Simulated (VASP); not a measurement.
# Li2H2SO5 (P2_1) in VASP: electric field gradients with r2SCAN

Aim: the electric field gradients of Li2H2SO5 with r2SCAN.

All numbers are computed with VASP 6.6.1; they aren't measurements. Logs are shortened: lines on timing, memory, paths and dates and some standing lists are left out, and cuts for length are marked.

## 1. The cell of the first run

The structure is monoclinic, space group P2_1 (No. 4). The conventional cell has a = 5.454 Å, b = 4.857 Å, c = 8.173 Å, α = 90.00°, β = 107.37°, γ = 90.00°. Within 2.5 Å of Li (site symmetry 1) lie 4 O at 1.91 to 1.98 Å. Within 2.6 Å of Li (site symmetry 1) lie 4 O at 1.92 to 1.95 Å and 2 H at 2.43 to 2.58 Å. Within 1.3 Å of H (site symmetry 1) lie 1 O at 0.98 Å. Within 1.3 Å of H (site symmetry 1) lie 1 O at 0.99 Å. Within 2.0 Å of S (site symmetry 1) lie 4 O at 1.49 to 1.50 Å. Within 2.0 Å of O (site symmetry 1) lie 1 S at 1.49 Å and 1 Li at 1.91 Å and 1 H at 1.91 Å. Within 2.0 Å of O (site symmetry 1) lie 1 S at 1.50 Å and 2 Li at 1.93 Å. O (site symmetry 1) has 1 S at 1.50 Å and 2 Li at 1.95 to 1.97 Å within 2.0 Å.

## 2. Electric field gradients, r2SCAN

POSCAR reads:

```
Li2H2SO5
1.0
    5.4537000000      0.0000000000      0.0000000000
    0.0000000000      4.8570000000      0.0000000000
   -2.4396874813      0.0000000000      7.8007943540
Li H S O
4 4 2 10
Direct
    0.3043474264      0.5037407824      0.9936124724
    0.6956525736      1.0037407824      0.0063875276
    0.5598419737      0.4939539885      0.3956319257
    0.4401580263      0.9939539885      0.6043680743
    0.9723917046      0.3781731919      0.3169852404
    0.0276082954      0.8781731919      0.6830147596
    0.0092106732      0.6229890421      0.4538907670
    0.9907893268      0.1229890421      0.5461092330
    0.2919462906      0.0065943412      0.2082686521
    0.7080537094      0.5065943412      0.7917313479
    0.0174808649      0.0833050865      0.1731956175
    0.9825191351      0.5833050865      0.8268043825
    0.4412929046      0.1170132760      0.3799826931
    0.5587070954      0.6170132760      0.6200173069
    0.3961236387      0.1278664945      0.0742237526
    0.6038763613      0.6278664945      0.9257762474
    0.3236374098      0.7005069560      0.2093029316
    0.6763625902      0.2005069560      0.7906970684
    0.9157635083      0.4510568409      0.4118672422
    0.0842364917      0.9510568409      0.5881327578
```

INCAR.step1 reads:

```
PREC = Accurate
ENCUT = 520
ISMEAR = -1
SIGMA = 0.02
LREAL = Auto
LASPH = T
NELM = 100
NBANDS = 60
GGA = PE
ALGO = Normal
EDIFF = 1E-4
LWAVE = T
LCHARG = F
```

INCAR.step2 reads:

```
PREC = Accurate
ENCUT = 520
EDIFF = 1E-8
ISMEAR = -1
SIGMA = 0.02
LREAL = Auto
LASPH = T
NELM = 100
ALGO = Normal
ISIF = 2
LWAVE = F
LCHARG = F
METAGGA = R2SCAN
LMIXTAU = T
LEFG = T
NBANDS = 60
ISTART = 1
```

KPOINTS reads:

```
Automatic mesh
0
Gamma
  4 4 3
```

Potentials or basis: VASP PAW PBE potentials, release 64 (Li_sv, H, S, O).

Started as:

```sh
> cat potpaw_PBE.64/Li_sv/POTCAR potpaw_PBE.64/H/POTCAR potpaw_PBE.64/S/POTCAR potpaw_PBE.64/O/POTCAR > POTCAR
> cp INCAR.step1 INCAR
> mpirun -np 1 vasp_std > vasp.out
> cp INCAR.step2 INCAR
> mpirun -np 1 vasp_std > vasp.out
```

OUTCAR:

```text
PREC = Accurate
   ENCUT = 520
   EDIFF = 1E-8
   ISMEAR = -1
   LREAL = Auto
   LASPH = T
   NELM = 100
   ISIF = 2
   METAGGA = R2SCAN
   ISTART = 1

 ion  position               nearest neighbor table
   1  0.304  0.504  0.994-  12 1.91  15 1.95  16 1.97  17 1.98
   2  0.696  0.004  0.006-  11 1.91  16 1.95  15 1.97  18 1.98
   3  0.560  0.494  0.396-  19 1.92  14 1.93  13 1.93  17 1.95
   4  0.440  0.994  0.604-  20 1.92  13 1.93  14 1.93  18 1.95
   5  0.972  0.378  0.317-  19 0.98
   6  0.028  0.878  0.683-  20 0.98
   7  0.009  0.623  0.454-  19 0.99
   8  0.991  0.123  0.546-  20 0.99
   9  0.292  0.007  0.208-  11 1.49  13 1.50  17 1.50  15 1.50
  10  0.708  0.507  0.792-  12 1.49  14 1.50  18 1.50  16 1.50
  11  0.017  0.083  0.173-   9 1.49   2 1.91
  12  0.983  0.583  0.827-  10 1.49   1 1.91
  13  0.441  0.117  0.380-   9 1.50   4 1.93   3 1.93
  14  0.559  0.617  0.620-  10 1.50   3 1.93   4 1.93
  15  0.396  0.128  0.074-   9 1.50   1 1.95   2 1.97
  16  0.604  0.628  0.926-  10 1.50   2 1.95   1 1.97
  17  0.324  0.701  0.209-   9 1.50   3 1.95   1 1.98
  18  0.676  0.201  0.791-  10 1.50   4 1.95   2 1.98
  19  0.916  0.451  0.412-   5 0.98   7 0.99   3 1.92
  20  0.084  0.951  0.588-   6 0.98   8 0.99   4 1.92

  LATTYP: Found a simple monoclinic cell.
 ALAT       =     5.4537000000
 B/A-ratio  =     0.8905880411
 C/A-ratio  =     1.4986889635
 COS(beta)  =    -0.2984911397

  Lattice vectors:

 A1 = (   5.4537000000,   0.0000000000,   0.0000000000)
 A2 = (   0.0000000000,   4.8570000000,   0.0000000000)
 A3 = (  -2.4396874813,   0.0000000000,   7.8007943540)

Analysis of symmetry for initial positions (statically):
=====================================================================
 Subroutine PRICEL returns:
 Original cell was already a primitive cell.

 Routine SETGRP: Setting up the symmetry group for a
 simple monoclinic supercell.

 Subroutine GETGRP returns: Found  2 space group operations
 (whereof  1 operations were pure point group operations)
 out of a pool of  4 trial point group operations.

The static configuration has the point symmetry C_1 .
 The point group associated with its full space group is C_2 .

[... 1441 lines left out ...]

  FORCE on cell =-STRESS in cart. coord.  units (eV):
  Direction    XX          YY          ZZ          XY          YZ          ZX
  --------------------------------------------------------------------------------------
  -------------------------------------------------------------------------------------
  Total       -4.2969218     -4.8980219     -4.3727693      0.0000000      0.0000000      0.3349867
  in kB      -33.3173041    -37.9780910    -33.9054074      0.0000000      0.0000000      2.5974067
  external PRESSURE =     -35.0669342 kB  Pullay stress =       0.0000000 kB

 VOLUME and BASIS-vectors are now :
 -----------------------------------------------------------------------------
  energy-cutoff  :      520.00
  volume of cell :      206.63
      direct lattice vectors                 reciprocal lattice vectors
     5.453700000  0.000000000  0.000000000     0.183361754  0.000000000  0.057346131
     0.000000000  4.857000000  0.000000000     0.000000000  0.205888408  0.000000000
    -2.439687481  0.000000000  7.800794354     0.000000000  0.000000000  0.128192073

 POSITION                                       TOTAL-FORCE (eV/Angst)
 -----------------------------------------------------------------------------------
     -0.76428      2.44667      7.75097         0.058273      0.014535      0.043319
      3.77830      0.01817      0.04983        -0.058273      0.014535     -0.043319
      2.08799      2.39913      3.08624        -0.025265      0.025486      0.001400
      0.92602      4.82763      4.71455         0.025265      0.025486     -0.001400
      4.52979      1.83679      2.47274        -0.173820      0.072107      0.215645
     -1.51578      4.26529      5.32806         0.173820      0.072107     -0.215645
[... 12 lines left out ...]
      3.98947      2.19078      3.21289         0.302823      0.188540     -0.123957
     -0.97546      4.61928      4.58790        -0.302823      0.188540      0.123957
 -----------------------------------------------------------------------------------
    total drift:                               -0.000001      0.087200     -0.000000

  FREE ENERGIE OF THE ION-ELECTRON SYSTEM (eV)
  ---------------------------------------------------
  free  energy   TOTEN  =      -134.4127286051 eV

  energy  without entropy=     -134.4127286051  energy(sigma->0) =     -134.41272861

 Electric field gradients (V/A^2)
---------------------------------------------------------------------
 ion       V_xx      V_yy      V_zz      V_xy      V_xz      V_yz
---------------------------------------------------------------------
   1      -0.279     0.185     0.094     0.115    -0.133     0.010
   2      -0.279     0.185     0.094    -0.115    -0.133    -0.010
   3      -0.360     0.198     0.162     0.129     0.019     0.163
   4      -0.360     0.198     0.162    -0.129     0.019    -0.163
   5      -1.241   -10.716    11.957    -8.978   -22.566    15.084
   6      -1.241   -10.716    11.957     8.978   -22.566   -15.084
[... 12 lines left out ...]
  19     -35.418    33.354     2.063    34.238   -57.896   103.826
  20     -35.418    33.354     2.063   -34.238   -57.896  -103.826
---------------------------------------------------------------------

 Electric field gradients after diagonalization (V/A^2)
 (convention: |V_zz| > |V_xx| > |V_yy|)
----------------------------------------------------------------------
 ion       V_xx      V_yy      V_zz     asymmetry (V_yy - V_xx)/ V_zz
----------------------------------------------------------------------
   1       0.217     0.129    -0.346       0.254
   2       0.217     0.129    -0.346       0.254
   3       0.361     0.029    -0.389       0.853
   4       0.361     0.029    -0.389       0.853
   5     -19.529   -15.945    35.474       0.101
   6     -19.529   -15.945    35.474       0.101
[... 12 lines left out ...]
  19     123.716     8.926  -132.642       0.865
  20     123.716     8.926  -132.642       0.865
----------------------------------------------------------------------

           NMR quadrupolar parameters

 Cq : quadrupolar parameter    Cq=e*Q*V_zz/h
 eta: asymmetry parameters     (V_yy - V_xx)/ V_zz
 Q  : nuclear electric quadrupole moment in mb (millibarn)
----------------------------------------------------------------------
 ion       Cq(MHz)       eta       Q (mb)
----------------------------------------------------------------------
   1      -0.001       0.254       1.000
   2      -0.001       0.254       1.000
   3      -0.001       0.853       1.000
   4      -0.001       0.853       1.000
   5       0.086       0.101       1.000
   6       0.086       0.101       1.000
[... 12 lines left out ...]
  19      -0.321       0.865       1.000
  20      -0.321       0.865       1.000
----------------------------------------------------------------------
```

OUTCAR.step1:

```text
PREC = Accurate
   ENCUT = 520
   ISMEAR = -1
   LREAL = Auto
   LASPH = T
   NELM = 100
[... 1517 lines left out ...]
      4.52979      1.83679      2.47274         0.024368     -0.057239     -0.072348
     -1.51578      4.26529      5.32806        -0.024368     -0.057239      0.072348
[... 12 lines left out ...]
      3.98947      2.19078      3.21289        -0.032359     -0.005585      0.024512
     -0.97546      4.61928      4.58790         0.032359     -0.005585     -0.024512
 -----------------------------------------------------------------------------------
    total drift:                               -0.000001     -0.008878     -0.000000

  FREE ENERGIE OF THE ION-ELECTRON SYSTEM (eV)
  ---------------------------------------------------
  free  energy   TOTEN  =      -112.0744522897 eV

  energy  without entropy=     -112.0744522897  energy(sigma->0) =     -112.07445229
```

Wall time 22 min (1 thread of Intel Xeon Platinum 8259CL at 2.50GHz (Skylake/Cascade Lake), shared host); peak memory 0.42 GiB.

What came out:

```
Free energy                             : -134.4127 eV
Largest force                           : 0.879 eV/Å
Band gap on the k mesh                  : 6.43 eV
Largest electric field gradient by atom : Li -0.3, -0.4 (each value once); H +35.5, +34.3 (each value once); S -7.1; O +140.6, +143.1, +142.7, +142.9, -132.6 (each value once) V/Å²
```

Forces on the atoms (eV/Å):
```
Li   0.058  0.015  0.043
Li  -0.058  0.015 -0.043
Li  -0.025  0.025  0.001
Li   0.025  0.025 -0.001
H   -0.174  0.072  0.216
H    0.174  0.072 -0.216
H   -0.136 -0.266 -0.078
H    0.136 -0.266  0.078
S   -0.019  0.017  0.011
S    0.019  0.017 -0.011
O    0.836 -0.238  0.134
O   -0.836 -0.238 -0.134
O   -0.238 -0.282 -0.722
O    0.238 -0.282  0.722
O   -0.496 -0.329  0.595
O    0.496 -0.329 -0.595
O   -0.094  0.798 -0.003
O    0.094  0.798  0.003
O    0.303  0.189 -0.124
O   -0.303  0.189  0.124
```

Electric field gradients, principal values (V/Å²):
```tsv
atom	least	middle	greatest (by size)
1 Li	0.129	0.217	-0.346
2 Li	0.129	0.217	-0.346
3 Li	0.029	0.361	-0.389
4 Li	0.029	0.361	-0.389
5 H	-15.945	-19.529	35.474
6 H	-15.945	-19.529	35.474
7 H	-15.142	-19.185	34.328
8 H	-15.142	-19.185	34.328
9 S	3.070	4.046	-7.117
10 S	3.070	4.046	-7.117
11 O	-63.387	-77.206	140.593
12 O	-63.387	-77.206	140.593
13 O	-65.212	-77.847	143.060
14 O	-65.212	-77.847	143.060
15 O	-67.675	-75.059	142.734
16 O	-67.675	-75.059	142.734
17 O	-67.436	-75.459	142.894
18 O	-67.436	-75.459	142.894
19 O	8.926	123.716	-132.642
20 O	8.926	123.716	-132.642
```

Caveat: the cutoff is under 1.25 times the usual one of these potentials, so pressure, stress and relaxed cells hold a basis-set (Pulay) error; without QUAD_EFG the Cq values of the log hold for a quadrupole moment of 1 mb, not for the nuclei; the PAW data sets were made with another functional, which shifts forces and pressure a little.
